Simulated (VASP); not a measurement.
# NdMg2: molecular dynamics

Wanted: temperature, pressure and structure of NdMg2 along a short trajectory. The start is a cell from a database of measured crystal structures.

Calculated with VASP 6.6.1; PBEsol, 4f electrons in the core; plane waves and PAW (Nd_3, Mg).

### Step 1. The structure

It takes space group Fd-3m (No. 227, cubic). Conventional cell: a = 8.671 Å, b = 8.671 Å, c = 8.671 Å, α = 90.00°, β = 90.00°, γ = 90.00°. Nearest to Nd lie 12 Mg at 3.59 Å and 4 Nd at 3.75 Å. Nearest to Mg lie 6 Mg at 3.07 Å and 6 Nd at 3.59 Å. Farther neighbours are not listed.

Structure file:

```xyz
6
Lattice="0.0000 4.3355 4.3355 4.3355 0.0000 4.3355 4.3355 4.3355 0.0000" Properties=species:S:1:pos:R:3 pbc="T T T"
Nd    6.5032    6.5032    6.5032
Nd    4.3355    4.3355    4.3355
Mg    3.2516    1.0839    3.2516
Mg    3.2516    3.2516    1.0839
Mg    1.0839    3.2516    3.2516
Mg    1.0839    1.0839    1.0839
```

### Step 2. Relax the host

First cell and atoms are relaxed at a raised cutoff, so that later runs start from this functional's own cell.

Input file INCAR:

```
SYSTEM = NdMg2
PREC = Accurate
ENCUT = 350
EDIFF = 1E-06
NELM = 120
ISMEAR = 1
SIGMA = 0.15
LREAL = .FALSE.
ALGO = Normal
GGA = PS
NBANDS = 21
LORBIT = 11
LWAVE = .FALSE.
LCHARG = .FALSE.
KPAR = 4
IBRION = 2
NSW = 40
ISIF = 3
EDIFFG = -0.02
POTIM = 0.4
```

Input file POSCAR:

```
NdMg2
1.0
    0.0000000000      4.3355000000      4.3355000000
    4.3355000000      0.0000000000      4.3355000000
    4.3355000000      4.3355000000      0.0000000000
Nd Mg
2 4
Direct
    0.7500000000      0.7500000000      0.7500000000
    0.5000000000      0.5000000000      0.5000000000
    0.1250000000      0.6250000000      0.1250000000
    0.1250000000      0.1250000000      0.6250000000
    0.6250000000      0.1250000000      0.1250000000
    0.1250000000      0.1250000000      0.1250000000
```

Input file KPOINTS:

```
Automatic mesh
0
Gamma
5 5 5
0 0 0
```

The projector-augmented-wave data sets are Nd_3 and Mg (PBE family, release 64).

On the command line:

```
> mpirun -np 4 vasp_std
```

Output:

```text
[banner, memory and clock lines left out]
running    4 mpi-ranks, on    1 nodes
 distrk:  each k-point on    1 cores,    4 groups
 distr:  one band on    1 cores,    1 groups

 POSCAR found type information on POSCAR NdMg
 POSCAR found :  2 types and       6 ions
|                                                                             |
|               ----> ADVICE to this user running VASP <----                  |
|                                                                             |
|     You enforced a specific xc type in the INCAR file but a different       |
|     [... a line on the potential file left out ...]
|     I HOPE YOU KNOW WHAT YOU ARE DOING!                                     |
|                                                                             |

 LDA part: xc-table for (Slater+PW92), standard interpolation
 POSCAR, INCAR and KPOINTS ok, starting setup
 FFT: planning ... GRIDC
 FFT: planning ... GRID_SOFT
 FFT: planning ... GRID
 WAVECAR not read
 entering main loop
       N       E                     dE             d eps       ncg     rms          rms(c)
DAV:   1     0.152642366911E+03    0.15264E+03   -0.10233E+04   420   0.888E+02
DAV:   2    -0.614004273831E+01   -0.15878E+03   -0.15521E+03   488   0.238E+02
DAV:   3    -0.174341616334E+02   -0.11294E+02   -0.11008E+02   743   0.451E+01
DAV:   4    -0.179909160288E+02   -0.55675E+00   -0.55424E+00   561   0.994E+00
DAV:   5    -0.180081364626E+02   -0.17220E-01   -0.17216E-01   627   0.159E+00    0.552E+00
DAV:   6    -0.178112936562E+02    0.19684E+00   -0.56652E-01   582   0.273E+00    0.311E+00
DAV:   7    -0.177676258239E+02    0.43668E-01   -0.74365E-02   513   0.211E+00    0.108E+00
DAV:   8    -0.177565843146E+02    0.11042E-01   -0.29832E-02   686   0.112E+00    0.200E-01
DAV:   9    -0.177567683340E+02   -0.18402E-03   -0.25437E-03   531   0.418E-01    0.132E-01
DAV:  10    -0.177565594747E+02    0.20886E-03   -0.27834E-04   582   0.108E-01    0.131E-02
DAV:  11    -0.177565578945E+02    0.15803E-05   -0.23594E-05   632   0.222E-02    0.337E-03
DAV:  12    -0.177565558633E+02    0.20312E-05   -0.72594E-07   348   0.597E-03    0.188E-03
DAV:  13    -0.177565556173E+02    0.24602E-06   -0.19284E-07   345   0.227E-03
   1 F= -.17756556E+02 E0= -.17763245E+02  d E =-.177566E+02
 curvature:   0.00 expect dE= 0.000E+00 dE for cont linesearch  0.000E+00
 trial: gam= 0.00000 g(F)=  0.210E-52 g(S)=  0.340E-01 ort = 0.000E+00 (trialstep = 0.100E+01)
 search vector abs. value=  0.340E-01
 bond charge predicted
       N       E                     dE             d eps       ncg     rms          rms(c)
DAV:   1    -0.178655035895E+02   -0.10895E+00   -0.29141E+00   493   0.123E+01    0.138E+00
DAV:   2    -0.178043018593E+02    0.61202E-01   -0.37612E-01   558   0.359E+00    0.102E+00
DAV:   3    -0.177738936217E+02    0.30408E-01   -0.15672E-01   733   0.218E+00    0.230E-01
DAV:   4    -0.177753777970E+02   -0.14842E-02   -0.11762E-02   531   0.599E-01    0.930E-02
DAV:   5    -0.177769742180E+02   -0.15964E-02   -0.41451E-03   790   0.274E-01    0.140E-01
DAV:   6    -0.177776530539E+02   -0.67884E-03   -0.58288E-04   580   0.137E-01    0.623E-02
DAV:   7    -0.177777870134E+02   -0.13396E-03   -0.36726E-04   667   0.924E-02    0.116E-02
DAV:   8    -0.177777882262E+02   -0.12128E-05   -0.79874E-06   501   0.167E-02    0.318E-03
DAV:   9    -0.177777881653E+02    0.60882E-07   -0.19787E-07   280   0.340E-03
   2 F= -.17777788E+02 E0= -.17784678E+02  d E =-.212325E-01
 trial-energy change:   -0.021233  1 .order   -0.021014   -0.033953   -0.008076
 step:   1.2929(harm=  1.3121)  dis= 0.00000  next Energy=   -17.778976 (dE=-0.224E-01)
 bond charge predicted
       N       E                     dE             d eps       ncg     rms          rms(c)
DAV:   1    -0.177865107599E+02   -0.87225E-02   -0.25145E-01   493   0.363E+00    0.400E-01
DAV:   2    -0.177813633811E+02    0.51474E-02   -0.33615E-02   566   0.106E+00    0.309E-01
DAV:   3    -0.177786460075E+02    0.27174E-02   -0.12554E-02   733   0.615E-01    0.563E-02
DAV:   4    -0.177788028993E+02   -0.15689E-03   -0.81980E-04   541   0.146E-01    0.263E-02
DAV:   5    -0.177789534903E+02   -0.15059E-03   -0.44231E-04   707   0.825E-02    0.435E-02
DAV:   6    -0.177790163137E+02   -0.62823E-04   -0.49787E-05   602   0.415E-02    0.186E-02
DAV:   7    -0.177790300075E+02   -0.13694E-04   -0.25915E-05   662   0.235E-02    0.538E-03
DAV:   8    -0.177790308182E+02   -0.81072E-06   -0.63415E-07   250   0.564E-03
   3 F= -.17779031E+02 E0= -.17785965E+02  d E =-.224752E-01
 curvature:  -0.65 expect dE=-0.175E-05 dE for cont linesearch -0.175E-05
 trial: gam=-0.00880 g(F)=  0.952E-52 g(S)=  0.268E-05 ort = 0.302E-03 (trialstep = 0.106E+01)
 search vector abs. value=  0.311E-09
 reached required accuracy - stopping structural energy minimisation
```

Wall time 18 s (4 MPI ranks of AMD EPYC 9R45, shared host); peak memory 0.92 GiB; 68 s of CPU time.

Lines that name or quote the potential files are left out of all logs, and their timing lines are given in words.

From OUTCAR (step 2):

```text
ion  position               nearest neighbor table
   1  0.750  0.750  0.750-   3 3.59   4 3.59   5 3.59   3 3.59   5 3.59   6 3.59   4 3.59   5 3.59
                             6 3.59   3 3.59   4 3.59   6 3.59   2 3.75   2 3.75   2 3.75   2 3.75
   2  0.500  0.500  0.500-   3 3.59   4 3.59   6 3.59   4 3.59   5 3.59   6 3.59   3 3.59   5 3.59
                             6 3.59   3 3.59   4 3.59   5 3.59   1 3.75   1 3.75   1 3.75   1 3.75
   3  0.125  0.625  0.125-   6 3.07   4 3.07   4 3.07   5 3.07   6 3.07   5 3.07   1 3.59   1 3.59
                             2 3.59   1 3.59   2 3.59   2 3.59
   4  0.125  0.125  0.625-   6 3.07   3 3.07   5 3.07   6 3.07   3 3.07   5 3.07   1 3.59   2 3.59
                             2 3.59   1 3.59   2 3.59   1 3.59
   5  0.625  0.125  0.125-   6 3.07   4 3.07   3 3.07   3 3.07   4 3.07   6 3.07   1 3.59   2 3.59
                             1 3.59   2 3.59   1 3.59   2 3.59
   6  0.125  0.125  0.125-   3 3.07   4 3.07   5 3.07   4 3.07   3 3.07   5 3.07   2 3.59   1 3.59
                             2 3.59   1 3.59   2 3.59   1 3.59

  LATTYP: Found a face centered cubic cell.
 ALAT       =     8.6710000000

 Subroutine GETGRP returns: Found 48 space group operations
 (whereof 24 operations were pure point group operations)

The static configuration has the point symmetry T_d .
 The point group associated with its full space group is O_h .

 Found     10 irreducible k-points:

   k-points           NKPTS =     10   k-points in BZ     NKDIM =     10   number of bands    NBANDS=     21

   dimension x,y,z NGX =    40 NGY =   40 NGZ =   40
   dimension x,y,z NGXF=    80 NGYF=   80 NGZF=   80

   ENCUT  =  350.0 eV  25.72 Ry    5.07 a.u.   9.35  9.35  9.35*2*pi/ulx,y,z

   NELECT =      30.0000    total number of electrons

 k-points in reciprocal lattice and weights: Automatic mesh
   0.00000000  0.00000000  0.00000000       0.008
   0.20000000  0.00000000  0.00000000       0.064
   0.40000000  0.00000000  0.00000000       0.064
   0.20000000  0.20000000  0.00000000       0.048
   0.40000000  0.20000000  0.00000000       0.192
  -0.40000000  0.20000000  0.00000000       0.192
  -0.20000000  0.20000000  0.00000000       0.096
   0.40000000  0.40000000  0.00000000       0.048
  -0.40000000  0.40000000  0.00000000       0.096
  -0.40000000  0.40000000  0.20000000       0.192

 average (electrostatic) potential at core
       1 -36.9853       2 -36.9853       3 -37.9790       4 -37.9790       5 -37.9790
       6 -37.9790

 E-fermi :   2.8648

 k-point     1 :       0.0000    0.0000    0.0000
  band No.  band energies     occupation
    ...
     14       2.0526      2.00000
     15       2.0526      2.00000
     16       2.2061      2.00000
     17       2.2061      2.00000
     18       2.2061      2.00000
     19       4.5079     -0.00000
     20       6.0980      0.00000
     21       6.0980      0.00000

 k-point     2 :       0.2000    0.0000    0.0000
  band No.  band energies     occupation
    ...
     13       1.7623      2.00000
     14       2.2971      2.00000
     15       2.2971      2.00000
     16       2.7164      2.04791
     17       2.7164      2.04791
     18       3.2875     -0.00050
     19       5.1029     -0.00000
     20       5.7012     -0.00000
     21       6.0002      0.00000

 k-point     3 :       0.4000    0.0000    0.0000
  band No.  band energies     occupation
    ...
     11       1.1259      2.00000
     12       1.1259      2.00000
     13       1.7441      2.00000
     14       2.5633      2.01547
     15       2.5633      2.01547
     16       3.0419     -0.07028
     17       3.2737     -0.00080
     18       3.2737     -0.00080
     19       5.1776     -0.00000
     20       5.1776     -0.00000
    ...

  Total       -0.0117837     -0.0117837     -0.0117837      0.0000000     -0.0000000      0.0000000
  in kB       -0.1197561     -0.1197561     -0.1197561      0.0000000     -0.0000000      0.0000000
  external PRESSURE =      -0.1197561 kB  Pullay stress =       0.0000000 kB

  energy-cutoff  :      350.00
  volume of cell :      157.65
      direct lattice vectors                 reciprocal lattice vectors
     0.000000000  4.287672276  4.287672276    -0.116613390  0.116613390  0.116613390
     4.287672276  0.000000000  4.287672276     0.116613390 -0.116613390  0.116613390
     4.287672276  4.287672276 -0.000000000     0.116613390  0.116613390 -0.116613390

 POSITION                                       TOTAL-FORCE (eV/Angst)
 -----------------------------------------------------------------------------------
      6.43151      6.43151      6.43151         0.000000      0.000000      0.000000
      4.28767      4.28767      4.28767        -0.000000     -0.000000     -0.000000
      3.21575      1.07192      3.21575        -0.000000     -0.000000     -0.000000
      3.21575      3.21575      1.07192        -0.000000     -0.000000     -0.000000
      1.07192      3.21575      3.21575        -0.000000     -0.000000     -0.000000
      1.07192      1.07192      1.07192        -0.000000     -0.000000     -0.000000
 -----------------------------------------------------------------------------------
    total drift:                               -0.000000     -0.000000      0.000000

  FREE ENERGIE OF THE ION-ELECTRON SYSTEM (eV)
  ---------------------------------------------------
  free  energy   TOTEN  =       -17.7790308182 eV

  energy  without entropy=      -17.7998319887  energy(sigma->0) =      -17.78596454

 reached required accuracy - stopping structural energy minimisation

 total charge
# of ion       s       p       d       tot
------------------------------------------
    1        2.125   5.792   0.891   8.807
    2        2.125   5.792   0.891   8.807
    3        0.221   0.145   0.010   0.376
    4        0.221   0.145   0.010   0.376
    5        0.221   0.145   0.010   0.376
    6        0.221   0.145   0.010   0.376
--------------------------------------------------
tot          5.135  12.162   1.823  19.119

[... 3 further parts left out ...]
```

The data set Nd_3 holds the 4f electrons frozen in the core, so no f bands or f moments appear. The k-mesh is coarse for a metal. The PAW data sets were made with PBE, which is usual practice but a small mismatch for other functionals. The run keeps the 48 symmetry operations of its start, so it cannot find a distortion of lower symmetry.

The steps of the relaxation:

| step | energy less that of the first step (eV) | largest force (eV/Å) | pressure (GPa) | volume (Å³) |
| --- | --- | --- | --- | --- |
| 1 | 0.0000 | 0.0000 | -1.30 | 162.98 |
| 2 | -0.0212 | 0.0000 | -0.32 | 158.85 |
| 3 | -0.0225 | 0.0000 | -0.01 | 157.65 |

| conventional cell, symmetrised | before | after | change |
| --- | --- | --- | --- |
| a (Å) | 8.671 | 8.575 | -1.1 % |
| b (Å) | 8.671 | 8.575 | -1.1 % |
| c (Å) | 8.671 | 8.575 | -1.1 % |
| volume (Å³/atom) | 27.16 | 26.28 | -3.3 % |

Final coordinates:

```
Nd Mg
1.0
     0.00000    4.28767    4.28767
     4.28767    0.00000    4.28767
     4.28767    4.28767    0.00000
Nd Mg
2 4
Cartesian
  6.4315 6.4315 6.4315
  4.2877 4.2877 4.2877
  3.2158 1.0719 3.2158
  3.2158 3.2158 1.0719
  1.0719 3.2158 3.2158
  1.0719 1.0719 1.0719
```

This step gave:

```yaml
electronic_cycles: 30
electrons: 30
free_energy_toten: -17.78 eV
energy_at_zero_smearing: -17.79 eV
fermi_energy: 2.865 eV
metallic: yes
```

The run ended after 3 ionic steps, 0.022 eV below its first step, once forces and stress met EDIFFG = -0.02.

(Continued in part 2 of 3.)

[Lines on the potential files, build, host, timing and source positions are cut from VASP's logs without a mark.]

[Logs are printed without paths, hosts, clocks, repeated set-up lines and the standing remarks that a program may print on its own settings, such as how far it seeks lower states.]

[Hosts, paths, dates, database ids (printed as entryN), source tags and the programs' standing remarks are cut or masked in the printed files.]

[Runs that stopped without an error message from VASP are left out.]
